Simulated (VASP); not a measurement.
# TiAu (P4mm) in VASP: notebook

TiAu is run at these levels: PBEsol; tasks: single point.

All numbers are computed with VASP 6.6.1; they aren't measurements. Logs are shortened: lines on timing, memory, paths and dates and some standing lists are left out, and cuts for length are marked.

## 1. The cell of the first run

It takes space group P4mm (No. 99, tetragonal). The conventional cell has a = 3.254 Å, b = 3.254 Å, c = 3.254 Å, α = 90.00°, β = 90.00°, γ = 90.00°. Within 3.7 Å of Ti (site symmetry 4mm) lie 8 Au at 2.80 to 2.83 Å and 6 Ti at 3.25 Å. Within 3.7 Å of Au (site symmetry 4mm) lie 8 Ti at 2.80 to 2.83 Å and 6 Au at 3.25 Å.

## 2. Single point, PBEsol (all Ti atoms moved +0.025 Å, as atom 1 along Cartesian [0 1 0])

INCAR reads:

```
PREC     = Accurate       # precision mode
ENCUT    = 520            # plane-wave cutoff, eV
EDIFF    = 1E-6           # SCF threshold, eV
ISMEAR   = 0              # smearing method
SIGMA    = 0.15           # smearing width, eV
LREAL    = False          # projectors in reciprocal space
LASPH    = True           # aspherical terms in the spheres
NELM     = 80             # most SCF steps
ALGO     = Fast           # electronic algorithm
ISIF     = 2              # what is computed and relaxed
LWAVE    = False          # write WAVECAR
LCHARG   = False          # write CHGCAR
GGA      = PS             # functional
NBANDS   = 18             # bands
```

KPOINTS reads:

```
regular mesh
0
Gamma
  14 14 14
```

POSCAR reads:

```
TiAu
1.0
    3.2540000000      0.0000000000      0.0000000000
    0.0000000000      3.2540000000      0.0000000000
    0.0000000000      0.0000000000      3.2540000000
Ti Au
1 1
Direct
    0.5000000000      0.5076828519      0.5000000000
    0.0000000000      0.0000000000      0.0000000000
```

Potentials or basis: VASP PAW PBE potentials, release 64 (Ti_sv, Au).

Run with:

```bash
$ cat potpaw_PBE.64/Ti_sv/POTCAR potpaw_PBE.64/Au/POTCAR > POTCAR
$ mpirun -np 1 vasp_std > vasp.out
```

OUTCAR:

```text
PREC = Accurate
   ENCUT = 520
   EDIFF = 1E-6
   ISMEAR = 0
   LREAL = False
   LASPH = True
   NELM = 80
   ISIF = 2
   GGA = PS

 ion  position               nearest neighbor table
   1  0.500  0.508  0.500-   2 2.80   2 2.80   2 2.80   2 2.80   2 2.83   2 2.83   2 2.83   2 2.83

   2  0.000  0.000  0.000-   1 2.80   1 2.80   1 2.80   1 2.80   1 2.83   1 2.83   1 2.83   1 2.83

  LATTYP: Found a simple cubic cell.
 ALAT       =     3.2540000000

  Lattice vectors:

 A1 = (   3.2540000000,   0.0000000000,   0.0000000000)
 A2 = (   0.0000000000,   3.2540000000,   0.0000000000)
 A3 = (   0.0000000000,   0.0000000000,   3.2540000000)

Analysis of symmetry for initial positions (statically):
=====================================================================
 Subroutine PRICEL returns:
 Original cell was already a primitive cell.

 Routine SETGRP: Setting up the symmetry group for a
 simple cubic supercell.

 Subroutine GETGRP returns: Found  8 space group operations
 (whereof  8 operations were pure point group operations)
 out of a pool of 48 trial point group operations.

The static configuration has the point symmetry C_4v.

Analysis of symmetry for dynamics (positions and initial velocities):
=====================================================================
 Subroutine PRICEL returns:
 Original cell was already a primitive cell.

 Routine SETGRP: Setting up the symmetry group for a
 simple cubic supercell.

 Subroutine GETGRP returns: Found  8 space group operations
 (whereof  8 operations were pure point group operations)
 out of a pool of 48 trial point group operations.

The dynamic configuration has the point symmetry C_4v.

 Subroutine INISYM returns: Found  8 space group operations
 (whereof  8 operations are pure point group operations),
 and found     1 'primitive' translations

----------------------------------------------------------------------------------------

                                     Primitive cell

  volume of cell :      34.4550

  direct lattice vectors                    reciprocal lattice vectors
     3.254000000  0.000000000  0.000000000     0.307314075  0.000000000  0.000000000
     0.000000000  3.254000000  0.000000000     0.000000000  0.307314075  0.000000000
     0.000000000  0.000000000  3.254000000     0.000000000  0.000000000  0.307314075

  length of vectors
     3.254000000  3.254000000  3.254000000     0.307314075  0.307314075  0.307314075

  position of ions in fractional coordinates (direct lattice)
     0.500000000  0.507682852  0.500000000
     0.000000000  0.000000000  0.000000000

  ion indices of the primitive-cell ions
   primitive index   ion index
                 1           1
                 2           2

----------------------------------------------------------------------------------------

 KPOINTS: regular mesh

Automatic generation of k-mesh.
 Grid dimensions read from file:
 generate k-points for:   14   14   14

 Generating k-lattice:

  Cartesian coordinates                     Fractional coordinates (reciprocal lattice)
     0.021951005  0.000000000  0.000000000     0.071428571  0.000000000  0.000000000
     0.000000000  0.021951005  0.000000000     0.000000000  0.071428571  0.000000000
     0.000000000  0.000000000  0.021951005     0.000000000  0.000000000  0.071428571

  Length of vectors
     0.021951005  0.021951005  0.021951005

  Shift w.r.t. Gamma in fractional coordinates (k-lattice)
     0.000000000  0.000000000  0.000000000

 Subroutine IBZKPT returns following result:
 ===========================================

 Found    288 irreducible k-points:

 Following reciprocal coordinates:
            Coordinates               Weight
  0.000000  0.000000  0.000000      1.000000
  0.071429  0.000000  0.000000      4.000000
  0.000000  0.071429  0.000000      2.000000
  0.142857  0.000000  0.000000      4.000000
  0.000000  0.142857  0.000000      2.000000
  0.214286  0.000000  0.000000      4.000000
[... 16 lines left out ...]
  0.071429  0.000000  0.214286      8.000000
  0.285714  0.071429  0.000000      8.000000
 [... further k-points ...]
   k-points           NKPTS =    288   k-points in BZ     NKDIM =    288   number of bands    NBANDS=     18
   number of dos      NEDOS =    301   number of ions     NIONS =      2
   total plane-waves  NPLWV =  13824
   dimension x,y,z NGX =    24 NGY =   24 NGZ =   24
   dimension x,y,z NGXF=    48 NGYF=   48 NGZF=   48
   ions per type =               1   1
   NGX,Y,Z   is equivalent  to a cutoff of  12.26, 12.26, 12.26 a.u.
   NGXF,Y,Z  is equivalent  to a cutoff of  24.52, 24.52, 24.52 a.u.
 SYSTEM =  unknown system
   PREC   = accura    normal or accurate (medium, high low for compatibility)
   ISTART =      0    job   : 0-new  1-cont  2-samecut
   ICHARG =      2    charge: 1-file 2-atom 10-const
   ISPIN  =      1    spin polarized calculation?
   LNONCOLLINEAR =      F non collinear calculations
[... 87 lines left out ...]
      2     -24.3777      2.00000
      3     -24.3714      2.00000
      4     -24.3714      2.00000
      5       0.5728      2.00000
      6       2.9812      2.00000
[... 10 lines left out ...]
     17      16.1016      0.00000
     18      16.1016      0.00000

 k-point     4 :       0.1429    0.0000    0.0000
  band No.  band energies     occupation
      1     -48.0947      2.00000
      2     -24.3967      2.00000
      3     -24.3704      2.00000
      4     -24.3697      2.00000
      5       0.8338      2.00000
      6       3.0572      2.00000
[... 10 lines left out ...]
     17      16.7712      0.00000
     18      16.7738      0.00000

 k-point     5 :       0.0000    0.1429    0.0000
  band No.  band energies     occupation
      1     -48.0947      2.00000
      2     -24.3960      2.00000
      3     -24.3704      2.00000
      4     -24.3704      2.00000
      5       0.8338      2.00000
      6       3.0561      2.00000
[... 10 lines left out ...]
     17      16.7709      0.00000
     18      16.7709      0.00000

 k-point     6 :       0.2143    0.0000    0.0000
  band No.  band energies     occupation
      1     -48.0925      2.00000
      2     -24.4231      2.00000
      3     -24.3689      2.00000
      4     -24.3682      2.00000
      5       1.2412      2.00000
      6       3.1707      2.00000
[... 10 lines left out ...]
     17      17.7249      0.00000
     18      17.7255      0.00000

 k-point     7 :       0.0000    0.2143    0.0000
  band No.  band energies     occupation
      1     -48.0925      2.00000
      2     -24.4223      2.00000
      3     -24.3689      2.00000
      4     -24.3689      2.00000
      5       1.2411      2.00000
      6       3.1697      2.00000
[... 10 lines left out ...]
     17      17.7243      0.00000
     18      17.7243      0.00000

 k-point     8 :       0.2857    0.0000    0.0000
  band No.  band energies     occupation
      1     -48.0900      2.00000
      2     -24.4522      2.00000
      3     -24.3672      2.00000
      4     -24.3665      2.00000
      5       1.7408      2.00000
      6       3.3054      2.00000
[... 10 lines left out ...]
     17      18.8562      0.00000
     18      18.8581      0.00000
[... 229 lines left out ...]
     17      16.2546      0.00000
     18      16.9477      0.00000

 k-point    20 :       0.0714    0.0000    0.1429
  band No.  band energies     occupation
      1     -48.0942      2.00000
      2     -24.3963      2.00000
      3     -24.3767      2.00000
      4     -24.3693      2.00000
      5       0.9195      2.00000
      6       3.0977      2.00000
[... 10 lines left out ...]
     17      16.2548      0.00000
     18      16.9504      0.00000

 k-point    21 :       0.2143    0.0714    0.0000
  band No.  band energies     occupation
      1     -48.0920      2.00000
      2     -24.4224      2.00000
      3     -24.3744      2.00000
      4     -24.3684      2.00000
      5       1.3213      2.00000
      6       3.2082      2.00000
[... 10 lines left out ...]
     17      17.1422      0.00000
     18      17.8531      0.00000

 k-point    22 :       0.0000    0.2143    0.0714
  band No.  band energies     occupation
      1     -48.0920      2.00000
      2     -24.4217      2.00000
      3     -24.3751      2.00000
      4     -24.3684      2.00000
      5       1.3212      2.00000
      6       3.2074      2.00000
[... 10 lines left out ...]
     17      17.1414      0.00000
     18      17.8526      0.00000

 k-point    23 :       0.0714    0.0000    0.2143
  band No.  band energies     occupation
      1     -48.0920      2.00000
      2     -24.4224      2.00000
      3     -24.3751      2.00000
      4     -24.3677      2.00000
      5       1.3213      2.00000
      6       3.2084      2.00000
[... 10 lines left out ...]
     17      17.1419      0.00000
     18      17.8538      0.00000

 k-point    24 :       0.2857    0.0714    0.0000
  band No.  band energies     occupation
      1     -48.0895      2.00000
      2     -24.4514      2.00000
      3     -24.3726      2.00000
      4     -24.3667      2.00000
      5       1.8117      2.00000
      6       3.3394      2.00000
[... 10 lines left out ...]
     17      18.1535      0.00000
     18      18.9471      0.00000

 [... further k-points ...]
[... 5 lines left out ...]
  --------------------------------------------------------------------------------------
  -------------------------------------------------------------------------------------
  Total       -1.0826162     -1.0839136     -1.0826162     -0.0000000      0.0000000      0.0000000
  in kB      -50.3422304    -50.4025615    -50.3422304     -0.0000000      0.0000000      0.0000000
  external PRESSURE =     -50.3623408 kB  Pullay stress =       0.0000000 kB

 VOLUME and BASIS-vectors are now :
 -----------------------------------------------------------------------------
  energy-cutoff  :      520.00
  volume of cell :       34.46
      direct lattice vectors                 reciprocal lattice vectors
     3.254000000  0.000000000  0.000000000     0.307314075  0.000000000  0.000000000
     0.000000000  3.254000000  0.000000000     0.000000000  0.307314075  0.000000000
     0.000000000  0.000000000  3.254000000     0.000000000  0.000000000  0.307314075

 POSITION                                       TOTAL-FORCE (eV/Angst)
 -----------------------------------------------------------------------------------
      1.62700      1.65200      1.62700        -0.000000     -0.059850     -0.000000
      0.00000      0.00000      0.00000         0.000000      0.059850      0.000000
 -----------------------------------------------------------------------------------
    total drift:                                0.000000     -0.000111      0.000002

  FREE ENERGIE OF THE ION-ELECTRON SYSTEM (eV)
  ---------------------------------------------------
  free  energy   TOTEN  =       -12.9389854909 eV

  energy  without entropy=      -12.8977444105  energy(sigma->0) =      -12.91836495
```

Run time: 2 min. Hardware: 1 thread of Intel Xeon 6975P-C (Granite Rapids), shared host; peak memory 0.29 GiB.

What came out:

- Free energy: -12.9390 eV
- Pressure: -5.0 GPa
- Largest force: 0.060 eV/Å

Forces on the atoms (eV/Å):
```
Ti   0.000 -0.060  0.000
Au   0.000  0.060  0.000
```

Caveat: the cell differs from its parent crystal (all Ti atoms moved +0.025 Å, as atom 1 along Cartesian [0 1 0]); the PAW data sets were made with another functional, which shifts forces and pressure a little; spin-orbit coupling is left out, which moves the levels of the heavy elements.

## 3. Single point, PBEsol (all Ti atoms moved +0.087 Å, as atom 1 along Cartesian [0 1 0])

INCAR reads:

```
PREC = Accurate
ENCUT = 520
EDIFF = 1E-7
ISMEAR = 0
SIGMA = 0.15
LREAL = False
LASPH = True
NELM = 60
ALGO = Fast
ISIF = 2
LWAVE = False
LCHARG = False
GGA = PS
NBANDS = 18
```

KPOINTS is that of step 2.

POSCAR: that of step 2 with these lines changed.

```diff
@@ -8,3 +8,3 @@
 Direct
-    0.5000000000      0.5076828519      0.5000000000
+    0.5000000000      0.5268899816      0.5000000000
     0.0000000000      0.0000000000      0.0000000000
```

Potentials or basis: VASP PAW PBE potentials, release 64 (Ti_sv, Au).

Run with:

```bash
$ cat potpaw_PBE.64/Ti_sv/POTCAR potpaw_PBE.64/Au/POTCAR > POTCAR
$ mpirun -np 1 vasp_std > vasp.out
```

Wall time 1.9 min (1 thread of Intel Xeon 6975P-C (Granite Rapids), shared host); peak memory 0.29 GiB.

The run converged. Its results:

```yaml
Free_energy: -12.9305 eV
Pressure: -4.8 GPa
Largest_force: 0.211 eV/Å
```

Forces on the atoms (eV/Å):
```
Ti   0.000 -0.211  0.000
Au   0.000  0.211  0.000
```

Levels at points of the mesh, in eV from the Fermi level:
| k point | band 10 | band 11 | band 12 | band 13 | band 14 | band 15 |
| --- | --- | --- | --- | --- | --- | --- |
| (0.00, 0.00, 0.00) | -4.35 | 0.24 | 0.28 | 1.94 | 1.94 | 1.95 |
| (0.50, 0.00, 0.00) | -3.88 | -2.42 | -0.75 | 0.26 | 0.28 | 1.44 |
| (0.00, 0.50, 0.00) | -3.88 | -2.41 | -0.76 | 0.26 | 0.26 | 1.44 |
| (0.50, 0.50, 0.00) | -2.07 | -0.34 | -0.33 | 0.73 | 1.93 | 1.94 |
| (0.50, 0.00, 0.50) | -2.09 | -0.32 | -0.32 | 0.69 | 1.90 | 1.90 |
| (0.50, 0.50, 0.50) | -1.91 | -1.89 | -1.89 | 2.19 | 2.20 | 2.31 |

Caveat: the cell differs from its parent crystal (all Ti atoms moved +0.087 Å, as atom 1 along Cartesian [0 1 0]); the PAW data sets were made with another functional, which shifts forces and pressure a little; spin-orbit coupling is left out, which moves the levels of the heavy elements.

## 4. Single point, PBEsol (all Ti atoms moved +0.062 Å, as atom 1 along Cartesian [0 1 0])

INCAR reads:

```
  PREC = Accurate
  ENCUT = 520
  EDIFF = 1E-6
  ISMEAR = 0
  SIGMA = 0.15
  LREAL = False
  LASPH = True
  NELM = 100
  ALGO = Fast
  ISIF = 2
  LWAVE = False
  LCHARG = False
  GGA = PS
  NBANDS = 18
```

KPOINTS is that of step 3.

POSCAR: that of step 3 with these lines changed.

```diff
@@ -8,3 +8,3 @@
 Direct
-    0.5000000000      0.5268899816      0.5000000000
+    0.5000000000      0.5192071297      0.5000000000
     0.0000000000      0.0000000000      0.0000000000
```

Run with:

```bash
$ cat potpaw_PBE.64/Ti_sv/POTCAR potpaw_PBE.64/Au/POTCAR > POTCAR
$ mpirun -np 1 vasp_std > vasp.out
```

Wall time 98 s (1 thread of Intel Xeon 6975P-C (Granite Rapids), shared host); peak memory 0.29 GiB.

It converged, with:

```yaml
Free_energy: -12.9351 eV
Pressure: -4.9 GPa
Largest_force: 0.150 eV/Å
```

Forces on the atoms (eV/Å):
```
Ti   0.000 -0.150  0.000
Au   0.000  0.150  0.000
```

Levels at points of the mesh, in eV from the Fermi level:
```tsv
k point	band 9	band 10	band 11	band 12	band 13	band 14	band 15	band 16
(0.00, 0.00, 0.00)	-4.35	-4.35	0.26	0.28	1.94	1.94	1.95	6.69
(0.50, 0.00, 0.00)	-4.07	-3.88	-2.41	-0.77	0.26	0.26	1.43	2.58
(0.00, 0.50, 0.00)	-4.07	-3.88	-2.41	-0.77	0.25	0.25	1.43	2.59
(0.50, 0.50, 0.00)	-3.32	-2.07	-0.33	-0.33	0.72	1.92	1.93	2.14
(0.50, 0.00, 0.50)	-3.32	-2.08	-0.33	-0.33	0.69	1.91	1.91	2.14
(0.50, 0.50, 0.50)	-3.28	-1.91	-1.90	-1.90	2.19	2.20	2.31	7.42
```

Caveat: the cell differs from its parent crystal (all Ti atoms moved +0.062 Å, as atom 1 along Cartesian [0 1 0]); the PAW data sets were made with another functional, which shifts forces and pressure a little; spin-orbit coupling is left out, which moves the levels of the heavy elements.

## 5. Single point, PBEsol (all Ti atoms moved +0.037 Å, as atom 1 along Cartesian [0 1 0])

INCAR reads:

```
ALGO = Fast
EDIFF = 1E-6
ENCUT = 520
GGA = PS
ISIF = 2
ISMEAR = 0
LASPH = True
LCHARG = False
LREAL = False
LWAVE = False
NBANDS = 18
NELM = 60
PREC = Accurate
SIGMA = 0.15
```

KPOINTS reads:

```
k-points
0
Gamma
  14 14 14
```

POSCAR: that of step 4 with these lines changed.

```diff
@@ -8,3 +8,3 @@
 Direct
-    0.5000000000      0.5192071297      0.5000000000
+    0.5000000000      0.5115242778      0.5000000000
     0.0000000000      0.0000000000      0.0000000000
```

Run with:

```bash
$ cat potpaw_PBE.64/Ti_sv/POTCAR potpaw_PBE.64/Au/POTCAR > POTCAR
$ mpirun -np 1 vasp_std > vasp.out
```

Run time: 92 s. Hardware: 1 thread of Intel Xeon 6975P-C (Granite Rapids), shared host; peak memory 0.29 GiB.

It converged, with:

```yaml
Free_energy: -12.9380 eV
Pressure: -5.0 GPa
Largest_force: 0.090 eV/Å
```

Forces on the atoms (eV/Å):
```
Ti   0.000 -0.090  0.000
Au   0.000  0.090  0.000
```

Levels at points of the mesh, in eV from the Fermi level:
| k point | band 8 | band 9 | band 10 | band 11 | band 12 | band 13 | band 14 | band 15 | band 16 | band 17 |
| --- | --- | --- | --- | --- | --- | --- | --- | --- | --- | --- |
| (0.00, 0.00, 0.00) | -4.35 | -4.35 | -4.35 | 0.27 | 0.27 | 1.94 | 1.94 | 1.94 | 6.69 | 6.69 |
| (0.50, 0.00, 0.00) | -4.74 | -4.06 | -3.88 | -2.41 | -0.78 | 0.25 | 0.25 | 1.42 | 2.58 | 12.82 |
| (0.00, 0.50, 0.00) | -4.73 | -4.06 | -3.88 | -2.40 | -0.78 | 0.25 | 0.25 | 1.42 | 2.58 | 12.87 |
| (0.50, 0.50, 0.00) | -5.16 | -3.32 | -2.07 | -0.33 | -0.33 | 0.70 | 1.92 | 1.93 | 2.14 | 4.96 |
| (0.50, 0.00, 0.50) | -5.16 | -3.32 | -2.07 | -0.33 | -0.33 | 0.70 | 1.92 | 1.92 | 2.13 | 4.96 |
| (0.50, 0.50, 0.50) | -3.28 | -3.27 | -1.91 | -1.90 | -1.90 | 2.19 | 2.19 | 2.31 | 7.67 | 7.68 |

Caveat: the cell differs from its parent crystal (all Ti atoms moved +0.037 Å, as atom 1 along Cartesian [0 1 0]); the PAW data sets were made with another functional, which shifts forces and pressure a little; spin-orbit coupling is left out, which moves the levels of the heavy elements.

## 6. Single point, PBEsol (all Ti atoms moved +0.013 Å, as atom 1 along Cartesian [0 1 0])

INCAR reads:

```
SYSTEM = TiAu
  PREC = Accurate
  ENCUT = 520
  EDIFF = 1E-7
  ISMEAR = 0
  SIGMA = 0.15
  LREAL = .False.
  LASPH = .True.
  NELM = 100
  ALGO = Fast
  ISIF = 2
  LWAVE = .False.
  LCHARG = .True.
  GGA = PS
  LELF = .True.
  LVHAR = .True.
  NBANDS = 18
```

KPOINTS reads:

```
regular mesh
0
Gamma
  14 14 14
  0 0 0
```

POSCAR: that of step 5 with these lines changed.

```diff
@@ -8,3 +8,3 @@
 Direct
-    0.5000000000      0.5115242778      0.5000000000
+    0.5000000000      0.5038414259      0.5000000000
     0.0000000000      0.0000000000      0.0000000000
```

Potentials or basis: VASP PAW PBE potentials, release 64 (Ti_sv, Au).

Run with:

```bash
$ cat potpaw_PBE.64/Ti_sv/POTCAR potpaw_PBE.64/Au/POTCAR > POTCAR
$ mpirun -np 1 vasp_std > vasp.out
```

Run time: 2.1 min. Hardware: 1 thread of Intel Xeon 6975P-C (Granite Rapids), shared host; peak memory 0.3 GiB.

It converged, with:

```yaml
Free_energy: -12.9395 eV
Pressure: -5.0 GPa
Largest_force: 0.030 eV/Å
```

Forces on the atoms (eV/Å):
```
Ti   0.000 -0.030  0.000
Au   0.000  0.030  0.000
```

Levels at points of the mesh, in eV from the Fermi level:
```tsv
k point	band 8	band 9	band 10	band 11	band 12	band 13	band 14	band 15	band 16	band 17
(0.00, 0.00, 0.00)	-4.35	-4.35	-4.35	0.27	0.27	1.94	1.94	1.94	6.69	6.69
(0.50, 0.00, 0.00)	-4.73	-4.06	-3.88	-2.40	-0.78	0.25	0.25	1.42	2.57	12.88
(0.00, 0.50, 0.00)	-4.73	-4.06	-3.88	-2.40	-0.78	0.25	0.25	1.42	2.58	12.87
(0.50, 0.50, 0.00)	-5.16	-3.32	-2.07	-0.33	-0.33	0.70	1.92	1.92	2.13	4.96
(0.50, 0.00, 0.50)	-5.16	-3.32	-2.07	-0.33	-0.33	0.70	1.92	1.92	2.13	4.96
(0.50, 0.50, 0.50)	-3.27	-3.27	-1.90	-1.90	-1.90	2.19	2.19	2.30	7.74	7.74
```

Caveat: the cell differs from its parent crystal (all Ti atoms moved +0.013 Å, as atom 1 along Cartesian [0 1 0]); the PAW data sets were made with another functional, which shifts forces and pressure a little; spin-orbit coupling is left out, which moves the levels of the heavy elements.
